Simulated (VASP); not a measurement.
# Al3Ag (Pm-3m) in VASP: further runs

Al3Ag is run at these levels: r2SCAN+D4; tasks: single point.

Everything below comes from runs of VASP 6.6.1. Logs are shortened: lines on timing, memory, paths and dates and some standing lists are left out, and cuts for length are marked.

## (1) The cell of the first run

The structure is cubic, space group Pm-3m (No. 221). The conventional cell has a = 4.082 Å, b = 4.082 Å, c = 4.082 Å, α = 90.00°, β = 90.00°, γ = 90.00°. Within 3.8 Å of Al (site symmetry 4/mmm) lie 8 Al at 2.89 Å and 4 Ag at 2.89 Å. Ag (site symmetry m-3m) has 12 Al at 2.89 Å within 3.8 Å.

## (2) Single point, r2SCAN+D4

File POSCAR:

```
Al3Ag
1.0
    4.0815130000      0.0000000000      0.0000000000
    0.0000000000      4.0815130000      0.0000000000
    0.0000000000      0.0000000000      4.0815130000
Al Ag
3 1
Direct
    0.0000000000      0.5000000000      0.5000000000
    0.5000000000      0.0000000000      0.5000000000
    0.5000000000      0.5000000000      0.0000000000
    0.0000000000      0.0000000000      0.0000000000
```

File INCAR.step1:

```
PREC     = Accurate       # precision mode
ENCUT    = 550            # plane-wave cutoff, eV
ISMEAR   = -1             # smearing method
SIGMA    = 0.05           # smearing width, eV
LREAL    = F              # projectors in reciprocal space
LASPH    = T              # aspherical terms in the spheres
NELM     = 120            # most SCF steps
NBANDS   = 18             # bands
GGA      = PE             # functional
ALGO     = Normal         # electronic algorithm
EDIFF    = 1E-5           # SCF threshold, eV
LWAVE    = T              # write WAVECAR
LCHARG   = F              # write CHGCAR
GGA_COMPAT= F
```

File INCAR.step2:

```
PREC     = Accurate       # precision mode
ENCUT    = 550            # plane-wave cutoff, eV
EDIFF    = 1E-6           # SCF threshold, eV
ISMEAR   = -1             # smearing method
SIGMA    = 0.05           # smearing width, eV
LREAL    = F              # projectors in reciprocal space
LASPH    = T              # aspherical terms in the spheres
NELM     = 120            # most SCF steps
ALGO     = Normal         # electronic algorithm
ISIF     = 2              # what is computed and relaxed
LWAVE    = F              # write WAVECAR
LCHARG   = F              # write CHGCAR
METAGGA  = R2SCAN         # meta-GGA
LMIXTAU  = T            
IVDW     = 13             # dispersion correction
VDW_S6   = 1.0          
VDW_S8   = 0.6018749    
VDW_A1   = 0.51559235   
VDW_A2   = 5.77342911   
NBANDS   = 18             # bands
ISTART   = 1            
GGA_COMPAT= F
```

File KPOINTS:

```
regular mesh
0
Gamma
  6 6 6
```

Potentials or basis: VASP PAW PBE potentials, release 64 (Al, Ag).

On the command line:

```sh
cat potpaw_PBE.64/Al/POTCAR potpaw_PBE.64/Ag/POTCAR > POTCAR
cp INCAR.step1 INCAR
mpirun -np 1 vasp_std > vasp.out
cp INCAR.step2 INCAR
mpirun -np 1 vasp_std > vasp.out
```

OUTCAR:

```text
PREC = Accurate
   ENCUT = 550
   EDIFF = 1E-6
   ISMEAR = -1
   LREAL = F
   LASPH = T
   NELM = 120
   ISIF = 2
   METAGGA = R2SCAN
   IVDW = 13
   ISTART = 1

 ion  position               nearest neighbor table
   1  0.000  0.500  0.500-   2 2.89   3 2.89   4 2.89   3 2.89   4 2.89   2 2.89   4 2.89   4 2.89
                             2 2.89   3 2.89   3 2.89   2 2.89
   2  0.500  0.000  0.500-   1 2.89   3 2.89   4 2.89   3 2.89   4 2.89   1 2.89   3 2.89   3 2.89
                             1 2.89   4 2.89   4 2.89   1 2.89
   3  0.500  0.500  0.000-   1 2.89   2 2.89   4 2.89   1 2.89   2 2.89   2 2.89   4 2.89   2 2.89
                             1 2.89   4 2.89   1 2.89   4 2.89
   4  0.000  0.000  0.000-   1 2.89   2 2.89   3 2.89   1 2.89   2 2.89   1 2.89   3 2.89   1 2.89
                             2 2.89   3 2.89   2 2.89   3 2.89

  LATTYP: Found a simple cubic cell.
 ALAT       =     4.0815130000

  Lattice vectors:

 A1 = (   4.0815130000,   0.0000000000,   0.0000000000)
 A2 = (   0.0000000000,   4.0815130000,   0.0000000000)
 A3 = (   0.0000000000,   0.0000000000,   4.0815130000)

Analysis of symmetry for initial positions (statically):
=====================================================================
 Subroutine PRICEL returns:
 Original cell was already a primitive cell.

 Routine SETGRP: Setting up the symmetry group for a
 simple cubic supercell.

 Subroutine GETGRP returns: Found 48 space group operations
 (whereof 48 operations were pure point group operations)
 out of a pool of 48 trial point group operations.

The static configuration has the point symmetry O_h .

Analysis of symmetry for dynamics (positions and initial velocities):
=====================================================================
 Subroutine PRICEL returns:
 Original cell was already a primitive cell.

 Routine SETGRP: Setting up the symmetry group for a
 simple cubic supercell.

 Subroutine GETGRP returns: Found 48 space group operations
 (whereof 48 operations were pure point group operations)
 out of a pool of 48 trial point group operations.

The dynamic configuration has the point symmetry O_h .

 Subroutine INISYM returns: Found 48 space group operations
 (whereof 48 operations are pure point group operations),
 and found     1 'primitive' translations

----------------------------------------------------------------------------------------

                                     Primitive cell

  volume of cell :      67.9929

  direct lattice vectors                    reciprocal lattice vectors
     4.081513000  0.000000000  0.000000000     0.245007182  0.000000000  0.000000000
     0.000000000  4.081513000  0.000000000     0.000000000  0.245007182  0.000000000
     0.000000000  0.000000000  4.081513000     0.000000000  0.000000000  0.245007182

  length of vectors
     4.081513000  4.081513000  4.081513000     0.245007182  0.245007182  0.245007182

  position of ions in fractional coordinates (direct lattice)
     0.000000000  0.500000000  0.500000000
     0.500000000  0.000000000  0.500000000
     0.500000000  0.500000000  0.000000000
     0.000000000  0.000000000  0.000000000

  ion indices of the primitive-cell ions
   primitive index   ion index
                 1           1
                 2           2
                 3           3
                 4           4

----------------------------------------------------------------------------------------

 KPOINTS: regular mesh

Automatic generation of k-mesh.
 Grid dimensions read from file:
 generate k-points for:    6    6    6

 Generating k-lattice:

  Cartesian coordinates                     Fractional coordinates (reciprocal lattice)
     0.040834530  0.000000000  0.000000000     0.166666667  0.000000000  0.000000000
     0.000000000  0.040834530  0.000000000     0.000000000  0.166666667  0.000000000
     0.000000000  0.000000000  0.040834530     0.000000000  0.000000000  0.166666667

  Length of vectors
     0.040834530  0.040834530  0.040834530

  Shift w.r.t. Gamma in fractional coordinates (k-lattice)
     0.000000000  0.000000000  0.000000000

 Subroutine IBZKPT returns following result:
 ===========================================

 Found     20 irreducible k-points:

 Following reciprocal coordinates:
            Coordinates               Weight
  0.000000  0.000000  0.000000      1.000000
  0.166667  0.000000  0.000000      6.000000
  0.333333  0.000000  0.000000      6.000000
  0.500000  0.000000  0.000000      3.000000
  0.166667  0.166667  0.000000     12.000000
  0.333333  0.166667  0.000000     24.000000
[... 12 lines left out ...]
  0.500000  0.500000  0.333333      6.000000
  0.500000  0.500000  0.500000      1.000000
   k-points           NKPTS =     20   k-points in BZ     NKDIM =     20   number of bands    NBANDS=     18
   number of dos      NEDOS =    301   number of ions     NIONS =      4
   total plane-waves  NPLWV =  32768
   dimension x,y,z NGX =    32 NGY =   32 NGZ =   32
   dimension x,y,z NGXF=    64 NGYF=   64 NGZF=   64
   ions per type =               3   1
   NGX,Y,Z   is equivalent  to a cutoff of  13.03, 13.03, 13.03 a.u.
   NGXF,Y,Z  is equivalent  to a cutoff of  26.07, 26.07, 26.07 a.u.
 SYSTEM =  unknown system
   PREC   = accura    normal or accurate (medium, high low for compatibility)
   ISTART =      1    job   : 0-new  1-cont  2-samecut
   ICHARG =      0    charge: 1-file 2-atom 10-const
   ISPIN  =      1    spin polarized calculation?
   LNONCOLLINEAR =      F non collinear calculations
   LSORBIT =      F    spin-orbit coupling
   LASPH  =      T    aspherical Exc in radial PAW
   ENCUT  =  550.0 eV  40.42 Ry    6.36 a.u.   7.80  7.80  7.80*2*pi/ulx,y,z
   NELM   =    120;   NELMIN=  2; NELMDL=  0     # of ELM steps
   EDIFF  = 0.1E-05   stopping-criterion for ELM
   LREAL  =      F    real-space projection
   EDIFFG = 0.1E-04   stopping-criterion for IOM
   NSW    =      0    number of steps for IOM
   IBRION =     -1    ionic relax: 0-MD 1-quasi-New 2-CG
   NFREE  =      0    steps in history (QN), initial steepest desc. (CG)
   ISIF   =      2    stress and relaxation
   ISYM   =      2    0-nonsym 1-usesym 2-fastsym
   POTIM  = 0.5000    time-step for ionic-motion
   TEBEG  =    0.0;   TEEND  =   0.0 temperature during run
   PSTRESS=    0.0 pullay stress
   NELECT =      20.0000    total number of electrons
   NUPDOWN=      -1.0000    fix difference up-down
   EMIN   =  10.00;   EMAX   =-10.00  energy-range for DOS
   EFERMI =   0.00;   METHOD = LEGACY
   ISMEAR =    -1;   SIGMA  =   0.05  broadening in eV -4-tet -1-fermi 0-gaus
   EFERMI_NEDOS =   21; number of points for ismear=-14 and -15
   IALGO  =     38    algorithm
   IMIX   =      4    mixing-type and parameters
     AMIX     =   0.40;   BMIX     =  1.00
     AMIX_MAG =   1.60;   BMIX_MAG =  1.00
  volume/ion in A,a.u.               =      17.00       114.71
  Fermi-wavevector in a.u.,A,eV,Ry     =   1.088755  2.057449 16.128186  1.185388
  Thomas-Fermi vector in A             =   2.224944
   LORBIT       =      0    0 simple, 1 ext, 2 COOP (PROOUT), +10 PAW based schemes
   METAGGA = R2SCAN    functional components
   LHFCALC =     F    Hartree Fock is set to
   AEXX    =    0.0000 exact exchange contribution
   IVDW    =    13    specifies the selected vdW correction
   LEPSILON=     F    determine dielectric tensor
   LRPA    =     F    only Hartree local field effects (RPA)
 non-spin polarized calculation
  energy-cutoff  :      550.00
  volume of cell :       67.99
 maximum number of plane-waves:      2011
 NGX is ok and might be reduce to    32
   NGX = 15   NGY = 15   NGZ = 15

 number of electron      19.9999994 magnetization

 Free energy of the ion-electron system (eV)
  ---------------------------------------------------
  ext. energy  EPLUGINS =         0.00000000
  ---------------------------------------------------
  free energy    TOTEN  =       -41.21318530 eV

  energy without entropy =      -41.20107091  energy(sigma->0) =      -41.20712810

 E-fermi :   8.3193     XC(G=0): -11.4205

 val. band max:        8.2672046574   @ k =   0.3333   0.1667   0.0000
 cond. band min:       8.3900354309   @ k =   0.1667   0.0000   0.0000
 fundamental gap:      0.1228307735
 Fermi energy:         8.3193003163

 k-point     1 :       0.0000    0.0000    0.0000
  band No.  band energies     occupation
      1      -3.0132      2.00000
      2       1.7924      2.00000
      3       1.7924      2.00000
      4       2.5058      2.00000
      5       2.5058      2.00000
      6       2.5058      2.00000
[... 10 lines left out ...]
     17      15.4777      0.00000
     18      15.4777      0.00000

 k-point     2 :       0.1667    0.0000    0.0000
  band No.  band energies     occupation
      1      -2.7454      2.00000
      2       1.7066      2.00000
      3       1.8365      2.00000
      4       2.3919      2.00000
      5       2.3919      2.00000
      6       2.5152      2.00000
[... 10 lines left out ...]
     17      15.0419      0.00000
     18      15.0419      0.00000

 k-point     3 :       0.3333    0.0000    0.0000
  band No.  band energies     occupation
      1      -1.9576      2.00000
      2       0.8572      2.00000
      3       1.9273      2.00000
      4       2.1990      2.00000
      5       2.1990      2.00000
      6       2.5340      2.00000
[... 10 lines left out ...]
     17      15.7055      0.00000
     18      15.8568      0.00000

 k-point     4 :       0.5000    0.0000    0.0000
  band No.  band energies     occupation
      1      -0.8715      2.00000
      2      -0.4859      2.00000
      3       1.9741      2.00000
      4       2.1149      2.00000
      5       2.1149      2.00000
      6       2.5435      2.00000
[... 10 lines left out ...]
     17      16.8612      0.00000
     18      16.8612      0.00000

 k-point     5 :       0.1667    0.1667    0.0000
  band No.  band energies     occupation
      1      -2.4810      2.00000
      2       1.7645      2.00000
      3       1.7809      2.00000
      4       2.2547      2.00000
      5       2.3804      2.00000
      6       2.4387      2.00000
[... 10 lines left out ...]
     17      14.2111      0.00000
     18      15.8108      0.00000

 k-point     6 :       0.3333    0.1667    0.0000
  band No.  band energies     occupation
      1      -1.7062      2.00000
      2       1.0144      2.00000
      3       1.9052      2.00000
      4       2.1404      2.00000
      5       2.2230      2.00000
      6       2.4466      2.00000
[... 223 lines left out ...]
 k-point    17 :       0.3333    0.3333    0.3333
  band No.  band energies     occupation
      1      -0.1288      2.00000
      2       1.4900      2.00000
      3       1.4900      2.00000
      4       2.1793      2.00000
      5       2.4006      2.00000
      6       2.4006      2.00000
[... 10 lines left out ...]
     17      16.5624      0.00000
     18      18.4807      0.00000

 k-point    18 :       0.5000    0.3333    0.3333
  band No.  band energies     occupation
      1       0.4778      2.00000
      2       1.1610      2.00000
      3       1.4330      2.00000
      4       2.3180      2.00000
      5       2.4246      2.00000
      6       2.9870      2.00000
[... 10 lines left out ...]
     17      18.3253      0.00000
     18      18.4684      0.00000

 k-point    19 :       0.5000    0.5000    0.3333
  band No.  band energies     occupation
      1       0.8555      2.00000
      2       1.2813      2.00000
      3       1.2813      2.00000
      4       2.4146      2.00000
      5       2.8039      2.00000
      6       3.5109      2.00000
[... 10 lines left out ...]
     17      18.8746      0.00000
     18      20.0005      0.00000

 k-point    20 :       0.5000    0.5000    0.5000
  band No.  band energies     occupation
      1       1.2100      2.00000
      2       1.2100      2.00000
      3       1.2100      2.00000
      4       2.8068      2.00000
      5       2.8068      2.00000
      6       3.2062      2.00000
[... 10 lines left out ...]
     17      20.0181      0.00000
     18      20.0205      0.00000

------------------------ aborting loop because EDIFF is reached ----------------------------------------

  DFT-D4 for vdW energy calculation

  Edisp (eV):   -0.53650

  FORCE on cell =-STRESS in cart. coord.  units (eV):
  Direction    XX          YY          ZZ          XY          YZ          ZX
  --------------------------------------------------------------------------------------
  -------------------------------------------------------------------------------------
  Total      -1.84735    -1.84735    -1.84735     0.00000    -0.00000     0.00000
  in kB     -43.53067   -43.53067   -43.53067     0.00000    -0.00000     0.00000
  external pressure =      -43.53 kB  Pullay stress =        0.00 kB

 VOLUME and BASIS-vectors are now :
 -----------------------------------------------------------------------------
  energy-cutoff  :      550.00
  volume of cell :       67.99
      direct lattice vectors                 reciprocal lattice vectors
     4.081513000  0.000000000  0.000000000     0.245007182  0.000000000  0.000000000
     0.000000000  4.081513000  0.000000000     0.000000000  0.245007182  0.000000000
     0.000000000  0.000000000  4.081513000     0.000000000  0.000000000  0.245007182

 POSITION                                       TOTAL-FORCE (eV/Angst)
 -----------------------------------------------------------------------------------
      0.00000      2.04076      2.04076         0.000000      0.000000      0.000000
      2.04076      0.00000      2.04076         0.000000      0.000000      0.000000
      2.04076      2.04076      0.00000         0.000000      0.000000      0.000000
      0.00000      0.00000      0.00000         0.000000      0.000000      0.000000
 -----------------------------------------------------------------------------------
    total drift:                                0.000000      0.000000      0.000000

  FREE ENERGIE OF THE ION-ELECTRON SYSTEM (eV)
  ---------------------------------------------------
  free  energy   TOTEN  =       -41.7496873950 eV

  energy  without entropy=      -41.7375730061  energy(sigma->0) =      -41.74363020
```

Run time: 66 s. Hardware: 1 thread of Intel Xeon Platinum 8259CL at 2.50GHz (Skylake/Cascade Lake), shared host; peak memory 0.19 GiB.

Results:

* Free energy: -41.7497 eV
* Pressure: -4.4 GPa
* Band gap on the k mesh: zero (band 10 reaches 10.58 eV, above the bottom of band 11 at 5.89 eV)
* Dispersion energy per atom: -0.134 eV

Caveat: the PAW data sets were made with another functional, which shifts forces and pressure a little; pairwise dispersion overbinds metals, which lowers pressure and volume.

## (3) Single point, r2SCAN+D4

POSCAR is that of step 2.

File INCAR.step1:

```
SYSTEM = Al3Ag
PREC = Accurate
ENCUT = 550
ISMEAR = -1
SIGMA = 0.05
LREAL = .FALSE.
LASPH = .TRUE.
NELM = 120
NBANDS = 18
GGA = PE
ALGO = Normal
EDIFF = 1E-5
LWAVE = .TRUE.
LCHARG = .FALSE.
GGA_COMPAT = .FALSE.
```

File INCAR.step2:

```
SYSTEM = Al3Ag
PREC = Accurate
ENCUT = 550
EDIFF = 1E-6
ISMEAR = -1
SIGMA = 0.05
LREAL = .FALSE.
LASPH = .TRUE.
NELM = 120
ALGO = Normal
ISIF = 2
LWAVE = .FALSE.
LCHARG = .FALSE.
METAGGA = R2SCAN
LMIXTAU = .TRUE.
IVDW = 13
VDW_S6 = 1.0
VDW_S8 = 0.6018749
VDW_A1 = 0.51559235
VDW_A2 = 5.77342911
NBANDS = 18
ISTART = 1
GGA_COMPAT = .FALSE.
```

File KPOINTS:

```
Automatic mesh
0
G
  6 6 6
  0 0 0
```

Potentials or basis: VASP PAW PBE potentials, release 64 (Al, Ag).

On the command line:

```sh
cat potpaw_PBE.64/Al/POTCAR potpaw_PBE.64/Ag/POTCAR > POTCAR
cp INCAR.step1 INCAR
mpirun -np 1 vasp_std > vasp.out
cp INCAR.step2 INCAR
mpirun -np 1 vasp_std > vasp.out
```

It took 66 s on 1 thread of Intel Xeon Platinum 8259CL at 2.50GHz (Skylake/Cascade Lake), shared host; peak memory 0.19 GiB.

The run converged. Its results:

```
Free energy                : -41.7497 eV
Pressure                   : -4.4 GPa
Band gap on the k mesh     : zero (band 10 reaches 10.58 eV, above the bottom of band 11 at 5.89 eV)
Dispersion energy per atom : -0.134 eV
```

Levels at points of the mesh, in eV from the Fermi level:
```tsv
k point	band 7	band 8	band 9	band 10	band 11	band 12	band 13	band 14
(0.00, 0.00, 0.00)	-2.63	-2.63	-2.63	-0.30	0.39	0.39	5.54	5.54
(0.50, 0.00, 0.00)	-5.40	0.11	0.11	0.24	0.24	0.72	1.05	2.62
(0.50, 0.50, 0.00)	-5.52	-4.62	-4.42	1.01	3.01	3.01	3.29	3.29
(0.50, 0.50, 0.50)	-4.11	-4.11	-4.11	-2.43	-2.43	-2.43	-2.09	11.61
```

Caveat: the PAW data sets were made with another functional, which shifts forces and pressure a little; pairwise dispersion overbinds metals, which lowers pressure and volume.
